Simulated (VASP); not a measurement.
# HfBe (Cmcm) in VASP: single point with PBEsol

Aim: the single point of HfBe with PBEsol.

Program: VASP 6.6.1. These are calculated values, not measurements. Logs are shortened: lines on timing, memory, paths and dates and some standing lists are left out, and cuts for length are marked.

## 1. The cell of the first run

The structure is orthorhombic, space group Cmcm (No. 63). The conventional cell has a = 3.264 Å, b = 9.648 Å, c = 3.695 Å, α = 90.00°, β = 90.00°, γ = 90.00°. Within 3.5 Å of Hf (site symmetry m2m) lie 7 Be at 2.58 to 2.74 Å and 8 Hf at 3.15 to 3.40 Å. Within 3.0 Å of Be (site symmetry m2m) lie 2 Be at 2.27 Å and 7 Hf at 2.58 to 2.74 Å.

## 2. Single point, PBEsol (strained)

Input file INCAR:

```
SYSTEM = HfBe
PREC = Accurate ; ENCUT = 520
EDIFF = 1E-6 ; ISMEAR = 0
SIGMA = 0.1 ; LREAL = .FALSE.
LASPH = .TRUE. ; NELM = 100
ALGO = Normal ; ISIF = 2
LWAVE = .FALSE. ; LCHARG = .FALSE.
GGA = PS ; NBANDS = 20
```

Input file KPOINTS:

```
regular mesh
0
G
  14 14 12
  0 0 0
```

Input file POSCAR:

```
HfBe
1.0
    1.6320525042     -4.8239972558      0.0000000000
    1.6320525042      4.8239972558      0.0000000000
    0.0000000000      0.0000000000      3.6950803820
Hf Be
2 2
Direct
    0.8519665725      0.1480334275      0.7500000000
    0.1480334275      0.8519665725      0.2500000000
    0.5681432305      0.4318567695      0.7500000000
    0.4318567695      0.5681432305      0.2500000000
```

Potentials or basis: VASP PAW PBE potentials, release 64 (Hf_pv, Be).

Command:

```
> cat potpaw_PBE.64/Hf_pv/POTCAR potpaw_PBE.64/Be/POTCAR > POTCAR
> mpirun -np 1 vasp_std > vasp.out
```

OUTCAR:

```text
SYSTEM = HfBe
   PREC = Accurate
   ENCUT = 520
   EDIFF = 1E-6
   ISMEAR = 0
   LREAL = .FALSE.
   LASPH = .TRUE.
   NELM = 100
   ISIF = 2
   GGA = PS

 ion  position               nearest neighbor table
   1  0.852  0.148  0.750-   4 2.58   4 2.58   4 2.58   4 2.58   3 2.65   3 2.65   3 2.74   2 3.15
                             2 3.15   2 3.15   2 3.15   2 3.40   2 3.40
   2  0.148  0.852  0.250-   3 2.58   3 2.58   3 2.58   3 2.58   4 2.65   4 2.65   4 2.74   1 3.15
                             1 3.15   1 3.15   1 3.15   1 3.40   1 3.40
   3  0.568  0.432  0.750-   4 2.27   4 2.27   2 2.58   2 2.58   2 2.58   2 2.58   1 2.65   1 2.65
                             1 2.74
   4  0.432  0.568  0.250-   3 2.27   3 2.27   1 2.58   1 2.58   1 2.58   1 2.58   2 2.65   2 2.65
                             2 2.74

  LATTYP: Found a base centered orthorhombic cell.
 ALAT       =     3.2641050084
 B/A-ratio  =     2.9557855788
 C/A-ratio  =     1.1320347760

  Lattice vectors:

 A1 = (   1.6320525042,  -4.8239972558,   0.0000000000)
 A2 = (   1.6320525042,   4.8239972558,   0.0000000000)
 A3 = (   0.0000000000,   0.0000000000,   3.6950803820)

Analysis of symmetry for initial positions (statically):
=====================================================================
 Subroutine PRICEL returns:
 Original cell was already a primitive cell.

 Routine SETGRP: Setting up the symmetry group for a
 base centered orthorhombic supercell.

 Subroutine GETGRP returns: Found  8 space group operations
 (whereof  4 operations were pure point group operations)
 out of a pool of  8 trial point group operations.

The static configuration has the point symmetry C_2h.
 The point group associated with its full space group is D_2h.

Analysis of symmetry for dynamics (positions and initial velocities):
=====================================================================
 Subroutine PRICEL returns:
 Original cell was already a primitive cell.

 Routine SETGRP: Setting up the symmetry group for a
 base centered orthorhombic supercell.

 Subroutine GETGRP returns: Found  8 space group operations
 (whereof  4 operations were pure point group operations)
 out of a pool of  8 trial point group operations.

The dynamic configuration has the point symmetry C_2h.
 The point group associated with its full space group is D_2h.

 Subroutine INISYM returns: Found  8 space group operations
 (whereof  4 operations are pure point group operations),
 and found     1 'primitive' translations

----------------------------------------------------------------------------------------

                                     Primitive cell

  volume of cell :      58.1829

[... 91 lines left out ...]
   NELM   =    100;   NELMIN=  2; NELMDL= -5     # of ELM steps
   EDIFF  = 0.1E-05   stopping-criterion for ELM
   LREAL  =      F    real-space projection
   EDIFFG = 0.1E-04   stopping-criterion for IOM
   NSW    =      0    number of steps for IOM
   IBRION =     -1    ionic relax: 0-MD 1-quasi-New 2-CG
   NFREE  =      0    steps in history (QN), initial steepest desc. (CG)
   ISIF   =      2    stress and relaxation
   ISYM   =      2    0-nonsym 1-usesym 2-fastsym
   POTIM  = 0.5000    time-step for ionic-motion
   TEBEG  =    0.0;   TEEND  =   0.0 temperature during run
   PSTRESS=    0.0 pullay stress
   NELECT =      24.0000    total number of electrons
   NUPDOWN=      -1.0000    fix difference up-down
   EMIN   =  10.00;   EMAX   =-10.00  energy-range for DOS
   EFERMI =   0.00;   METHOD = LEGACY
   ISMEAR =     0;   SIGMA  =   0.10  broadening in eV -4-tet -1-fermi 0-gaus
   EFERMI_NEDOS =   21; number of points for ismear=-14 and -15
   IALGO  =     38    algorithm
   IMIX   =      4    mixing-type and parameters
     AMIX     =   0.40;   BMIX     =  1.00
     AMIX_MAG =   1.60;   BMIX_MAG =  1.00
  volume/ion in A,a.u.               =      14.55        98.16
  Fermi-wavevector in a.u.,A,eV,Ry     =   1.218653  2.302921 20.206233  1.485116
  Thomas-Fermi vector in A             =   2.353933
   LORBIT       =      0    0 simple, 1 ext, 2 COOP (PROOUT), +10 PAW based schemes
   GGA     = PS    functional components
   LHFCALC =     F    Hartree Fock is set to
   AEXX    =    0.0000 exact exchange contribution
   IVDW    =     0    specifies the selected vdW correction
   LEPSILON=     F    determine dielectric tensor
   LRPA    =     F    only Hartree local field effects (RPA)
 non-spin polarized calculation
 Gauss-broadening in eV      SIGMA  =   0.10
  energy-cutoff  :      520.00
  volume of cell :       58.18
 maximum number of plane-waves:      1588
 NGX is ok and might be reduce to    40
   NGX = 19   NGY = 19   NGZ = 13

 number of electron      23.9999998 magnetization

 Free energy of the ion-electron system (eV)
  ---------------------------------------------------
  ext. energy  EPLUGINS =         0.00000000
  ---------------------------------------------------
  free energy    TOTEN  =       -29.19741239 eV

  energy without entropy =      -29.17286950  energy(sigma->0) =      -29.18514095

 E-fermi :   4.7524     XC(G=0): -11.3742

 val. band max:        4.7505043878   @ k =  -0.2857   0.1429   0.0000
 cond. band min:       4.7528060431   @ k =   0.2143   0.2143   0.4167
 fundamental gap:      0.0023016553
 Fermi energy:         4.7523871784

 k-point     1 :       0.0000    0.0000    0.0000
  band No.  band energies     occupation
      1     -25.2445      2.00000
      2     -25.1322      2.00000
      3     -24.9169      2.00000
      4     -24.8354      2.00000
      5     -24.8004      2.00000
      6     -24.7698      2.00000
[... 541 lines left out ...]
     19      11.0992      0.00000
     20      12.4370      0.00000

 [... further k-points ...]
[... 5 lines left out ...]
  --------------------------------------------------------------------------------------
  -------------------------------------------------------------------------------------
  Total        1.9521873      2.2904453      2.0108408      0.0000000      0.0000000      0.0000000
  in kB       53.7572445     63.0718320     55.3723830      0.0000000      0.0000000      0.0000000
  external PRESSURE =      57.4004865 kB  Pullay stress =       0.0000000 kB

 VOLUME and BASIS-vectors are now :
 -----------------------------------------------------------------------------
  energy-cutoff  :      520.00
  volume of cell :       58.18
      direct lattice vectors                 reciprocal lattice vectors
     1.632052504 -4.823997256  0.000000000     0.306362693 -0.103648484  0.000000000
     1.632052504  4.823997256  0.000000000     0.306362693  0.103648484  0.000000000
     0.000000000  0.000000000  3.695080382     0.000000000  0.000000000  0.270630107

 POSITION                                       TOTAL-FORCE (eV/Angst)
 -----------------------------------------------------------------------------------
      1.63205     -3.39577      2.77131         0.000000      0.266942      0.000000
      1.63205      3.39577      0.92377         0.000000     -0.266942     -0.000000
      1.63205     -0.65745      2.77131         0.000000      0.338069      0.000000
      1.63205      0.65745      0.92377         0.000000     -0.338069      0.000000
 -----------------------------------------------------------------------------------
    total drift:                                0.000000     -0.000000      0.000000

  FREE ENERGIE OF THE ION-ELECTRON SYSTEM (eV)
  ---------------------------------------------------
  free  energy   TOTEN  =       -29.1974123927 eV

  energy  without entropy=      -29.1728694985  energy(sigma->0) =      -29.18514095
```

It took 5.6 min on 1 thread of AMD EPYC 9R45 (Zen 5), shared host; peak memory 0.49 GiB.

Results:

```yaml
Free_energy: -29.1974 eV
Pressure: 5.7 GPa
Largest_force: 0.338 eV/Å
Band_gap_on_the_k_mesh: zero (bands 12 and 13 overlap by 2.30 eV)
```

Forces in eV/Å, atoms in the order of the input:
```
Hf   0.000  0.267  0.000
Hf   0.000 -0.267  0.000
Be   0.000  0.338  0.000
Be   0.000 -0.338  0.000
```

Stress tensor (GPa, compression positive):
```
5.38 0.00 0.00
0.00 6.31 0.00
0.00 0.00 5.54
```

Caveat: the cell differs from its parent crystal (strained); the cell stands under pressure; the PAW data sets were made with another functional, which shifts forces and pressure a little; spin-orbit coupling is left out, which moves the levels of the heavy elements.
